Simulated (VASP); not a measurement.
# CSO (R3m) in VASP: notebook, part 2 of 3

VASP 6.6.1. The steps go on from the part before.

**3. Phonons, rev-vdW-DF2**

POSCAR

```
CSO
1.0
    2.7871563863      1.6091654900      1.8667175466
   -2.7871563863      1.6091654900      1.8667175466
    0.0000000000     -3.2183309798      1.8667175466
  C               S               O
     1     1     1
Direct
     0.7991843177644197    0.7991843177644197    0.7991843177644197
     0.5217982883698363    0.5217982883698363    0.5217982883698364
     0.0092173938657419    0.0092173938657419    0.0092173938657347
```

INCAR.step1

```
SYSTEM = CSO
AGGAC    = 0.0          
ALGO     = Normal         ! electronic algorithm
EDIFF    = 1E-8           ! SCF threshold, eV
EDIFFG   = -0.002         ! ionic threshold
ENCUT    = 600            ! plane-wave cutoff, eV
GGA      = MK             ! functional
IBRION   = 2              ! ionic algorithm
ISIF     = 3              ! what is computed and relaxed
ISMEAR   = 0              ! smearing method
KPAR     = 2            
LASPH    = .TRUE.         ! aspherical terms in the spheres
LCHARG   = .FALSE.        ! write CHGCAR
LREAL    = .FALSE.        ! projectors in reciprocal space
LUSE_VDW = .TRUE.       
LWAVE    = .FALSE.        ! write WAVECAR
NELM     = 80             ! most SCF steps
NSW      = 40             ! ionic steps
PARAM1   = 0.1234       
PARAM2   = 0.711357     
PREC     = Accurate       ! precision mode
PSTRESS  = 27.0         
SIGMA    = 0.03           ! smearing width, eV
ZAB_VDW  = -1.8867
```

INCAR.step2

```
SYSTEM = CSO
AGGAC    = 0.0          
ALGO     = Normal         ! electronic algorithm
EDIFF    = 1E-8           ! SCF threshold, eV
ENCUT    = 600            ! plane-wave cutoff, eV
GGA      = MK             ! functional
IBRION   = 6              ! ionic algorithm
ISIF     = 2              ! what is computed and relaxed
ISMEAR   = 0              ! smearing method
KPAR     = 2            
LASPH    = .TRUE.         ! aspherical terms in the spheres
LCHARG   = .FALSE.        ! write CHGCAR
LREAL    = .FALSE.        ! projectors in reciprocal space
LUSE_VDW = .TRUE.       
LWAVE    = .FALSE.        ! write WAVECAR
NELM     = 80             ! most SCF steps
NFREE    = 2            
NSW      = 1              ! ionic steps
PARAM1   = 0.1234       
PARAM2   = 0.711357     
POTIM    = 0.015          ! step
PREC     = Accurate       ! precision mode
PSTRESS  = 27.0         
SIGMA    = 0.03           ! smearing width, eV
ZAB_VDW  = -1.8867
```

KPOINTS

```
k-points
0
G
  7 7 7
  0 0 0
```

Potentials or basis: VASP PAW PBE potentials, release 64 (C, S, O).

On the command line:

```bash
cat potpaw_PBE.64/C/POTCAR potpaw_PBE.64/S/POTCAR potpaw_PBE.64/O/POTCAR > POTCAR
cp INCAR.step1 INCAR
mpirun -np 2 vasp_std > vasp.out
cp CONTCAR POSCAR
cp INCAR.step2 INCAR
mpirun -np 2 vasp_std > vasp.out
```

OUTCAR:

```text
SYSTEM = CSO
   EDIFF = 1E-8
   ENCUT = 600
   GGA = MK
   IBRION = 6
   ISIF = 2
   ISMEAR = 0
   LASPH = .TRUE.
   LREAL = .FALSE.
   NELM = 80
   NFREE = 2
   NSW = 1
   POTIM = 0.015
   PREC = Accurate
   PSTRESS = 27.0

 ion  position               nearest neighbor table
   1  0.799  0.799  0.799-   3 1.18   2 1.55
   2  0.522  0.522  0.522-   1 1.55
   3  0.009  0.009  0.009-   1 1.18

  LATTYP: Found a trigonal (rhomboedric) cell.
 ALAT       =     3.7205226037
 COS(alpha) =    -0.1223979173

  Lattice vectors:

 A1 = (   2.7871630487,   1.6091693366,   1.8667042162)
 A2 = (  -2.7871630487,   1.6091693366,   1.8667042162)
 A3 = (   0.0000000000,  -3.2183386729,   1.8667042162)

Analysis of symmetry for initial positions (statically):
=====================================================================
 Subroutine PRICEL returns:
 Original cell was already a primitive cell.

 Routine SETGRP: Setting up the symmetry group for a
 trigonal (rhombohedral) supercell.

 Subroutine GETGRP returns: Found  6 space group operations
 (whereof  6 operations were pure point group operations)
 out of a pool of 12 trial point group operations.

The static configuration has the point symmetry C_3v.

Analysis of symmetry for dynamics (positions and initial velocities):
=====================================================================
 Subroutine PRICEL returns:
 Original cell was already a primitive cell.

 Routine SETGRP: Setting up the symmetry group for a
 trigonal (rhombohedral) supercell.

 Subroutine GETGRP returns: Found  6 space group operations
 (whereof  6 operations were pure point group operations)
 out of a pool of 12 trial point group operations.

The dynamic configuration has the point symmetry C_3v.

 Subroutine INISYM returns: Found  6 space group operations
 (whereof  6 operations are pure point group operations),
 and found     1 'primitive' translations

----------------------------------------------------------------------------------------

                                     Primitive cell

  volume of cell :      50.2332

  direct lattice vectors                    reciprocal lattice vectors
     2.787163049  1.609169337  1.866704216     0.179393882  0.103573106  0.178567837
    -2.787163049  1.609169337  1.866704216    -0.179393882  0.103573106  0.178567837
     0.000000000 -3.218338673  1.866704216     0.000000000 -0.207146213  0.178567837

  length of vectors
     3.720522604  3.720522604  3.720522604     0.273488621  0.273488621  0.273488621

  position of ions in fractional coordinates (direct lattice)
     0.799185854  0.799185854  0.799185854
     0.521800874  0.521800874  0.521800874
     0.009213273  0.009213273  0.009213273

  ion indices of the primitive-cell ions
   primitive index   ion index
[... 127 lines left out ...]

  energy without entropy =      -15.96980790  energy(sigma->0) =      -15.96980790

------------------------ aborting loop because EDIFF is reached ----------------------------------------

  FORCE on cell =-STRESS in cart. coord.  units (eV):
  Direction    XX          YY          ZZ          XY          YZ          ZX
  --------------------------------------------------------------------------------------
  -------------------------------------------------------------------------------------
  Total        0.8475102      0.8475102      0.8495817      0.0000000      0.0000000      0.0000000
  in kB       27.0311584     27.0311584     27.0972269      0.0000000      0.0000000      0.0000000
  external PRESSURE =       0.0531812 kB  Pullay stress =      27.0000000 kB
[... 106 lines left out ...]
  enthalpy is  TOTEN    =       -15.1223763207 eV   P V=        0.8465333348

Total vdW correction in eV:      2.8293697

[... ionic steps 4 to 10 ...]

--------------------------------------- Ionic step       11  -------------------------------------------

 number of electron      16.0000004 magnetization

------------------------ aborting loop because EDIFF is reached ----------------------------------------
[... 77 lines left out ...]
--------------------------------------- Ionic step       13  -------------------------------------------

 number of electron      16.0000005 magnetization

 Free energy of the ion-electron system (eV)
  ---------------------------------------------------
  ext. energy  EPLUGINS =         0.00000000
  ---------------------------------------------------
  free energy    TOTEN  =       -15.95921666 eV

  energy without entropy =      -15.95921666  energy(sigma->0) =      -15.95921666

 E-fermi :   0.2104     XC(G=0):  -8.8125

 val. band max:        0.0438652180   @ k =   0.4286  -0.0000   0.0000
 cond. band min:       4.2407625542   @ k =   0.0000   0.0000   0.0000
 fundamental gap:      4.1968973362
 Fermi energy:         0.2103746161

 k-point     1 :       0.0000    0.0000    0.0000
  band No.  band energies     occupation
      1     -21.7831      2.00000
      2     -13.7679      2.00000
      3      -7.0662      2.00000
      4      -4.3612      2.00000
      5      -4.3612      2.00000
      6      -3.9543      2.00000
      7      -0.3458      2.00000
      8      -0.3458      2.00000
      9       4.2408      0.00000
     10       4.2408      0.00000
     11       6.1202      0.00000
     12       9.2505      0.00000
[... 331 lines left out ...]
 k-point    24 :       0.4286    0.2857    0.1429
  band No.  band energies     occupation
      1     -21.7129      2.00000
      2     -13.5700      2.00000
      3      -6.9596      2.00000
      4      -5.4245      2.00000
      5      -4.7580      2.00000
      6      -4.3777      2.00000
      7      -0.3737      2.00000
      8      -0.2638      2.00000
      9       4.5054      0.00000
     10       5.0850      0.00000
     11       7.3701      0.00000
     12       9.7749      0.00000

 [... further k-points ...]

------------------------ aborting loop because EDIFF is reached ----------------------------------------

  FORCE on cell =-STRESS in cart. coord.  units (eV):
  Direction    XX          YY          ZZ          XY          YZ          ZX
  --------------------------------------------------------------------------------------
  -------------------------------------------------------------------------------------
  Total        0.8508682      0.8508682      2.6545553      0.0000000      0.0000000      0.0000000
  in kB       27.1382602     27.1382602     84.6664759      0.0000000      0.0000000      0.0000000
  external PRESSURE =      19.3143321 kB  Pullay stress =      27.0000000 kB
[... 24 lines left out ...]
  enthalpy is  TOTEN    =       -15.1126833208 eV   P V=        0.8465333348

Total vdW correction in eV:      2.8333363

 INTERNAL STRAIN TENSORS FROM DISPLACED ATOMS
 ============================================

 INTERNAL STRAIN TENSOR FOR ION    1 for displacements in x,y,z  (eV/Angst):
          X           Y           Z          XY          YZ          ZX
  --------------------------------------------------------------------------------
  x     0.00000    -0.00000    -0.00000     0.44519    -0.00000     0.11438
  y     0.44519    -0.44519     0.00000     0.00000     0.11436    -0.00000
  z     1.30461     1.30461    39.10285     0.00000     0.00000     0.00000

 INTERNAL STRAIN TENSOR FOR ION    3 for displacements in x,y,z  (eV/Angst):
          X           Y           Z          XY          YZ          ZX
  --------------------------------------------------------------------------------
  x    -0.00000     0.00000     0.00000     0.63290     0.00000    -0.25957
  y     0.63290    -0.63290    -0.00000     0.00000    -0.25956     0.00000
  z    -0.25307    -0.25307  -115.77849     0.00000    -0.00000     0.00000

 Eigenvectors and eigenvalues of the dynamical matrix
 ----------------------------------------------------

   1 f  =   59.707826 THz   375.155336 2PiTHz 1991.638701 cm-1   246.931617 meV
             X         Y         Z           dx          dy          dz
      0.000000  0.000000  4.475531    -0.000000    0.000000    0.824210
      0.000000  0.000000  2.922144     0.000000   -0.000000   -0.112397
      0.000000  0.000000  0.051595     0.000000   -0.000000   -0.555018
[... 43 lines left out ...]
   9 f/i=    0.015492 THz     0.097342 2PiTHz    0.516772 cm-1     0.064072 meV
             X         Y         Z           dx          dy          dz
      0.000000  0.000000  4.475531    -0.445460    0.035039   -0.000000
      0.000000  0.000000  2.922144    -0.730300    0.057445   -0.000000
      0.000000  0.000000  0.051595    -0.511936    0.040268   -0.000000

 ELASTIC MODULI CONTR FROM IONIC RELAXATION (kBar)
 Direction    XX          YY          ZZ          XY          YZ          ZX
 --------------------------------------------------------------------------------
 XX         -26.7417     25.1178     39.4724      0.0000      5.5621     -0.0000
 YY          25.1178    -26.7417     39.4724     -0.0000     -5.5621      0.0000
 ZZ          39.4724     39.4724  -7846.4996      0.0000     -0.0000     -0.0000
 XY           0.0000     -0.0000      0.0000    -25.9298      0.0000      5.5623
 YZ           5.5621     -5.5621     -0.0000      0.0000     -1.3762     -0.0000
 ZX          -0.0000      0.0000     -0.0000      5.5623     -0.0000     -1.3763
 --------------------------------------------------------------------------------
```

It took 7.2 min on 2 MPI ranks of AMD EPYC 9R45 (Zen 5), shared host; peak memory 0.5 GiB.

Results:

- Highest phonon frequency at Γ, LO-TO splitting left out: 1992 cm⁻¹

Phonon frequencies in cm⁻¹ (negative: imaginary):
```tsv
q point	frequencies
(0.000, 0.000, 0.000)	-1 -1 0 153 153 484 484 873 1992
```

Caveat: the standard files for N, O and F lose accuracy on very short bonds; the PAW data sets were made with another functional, which shifts forces and pressure a little.

(Continued in part 3 of 3.)
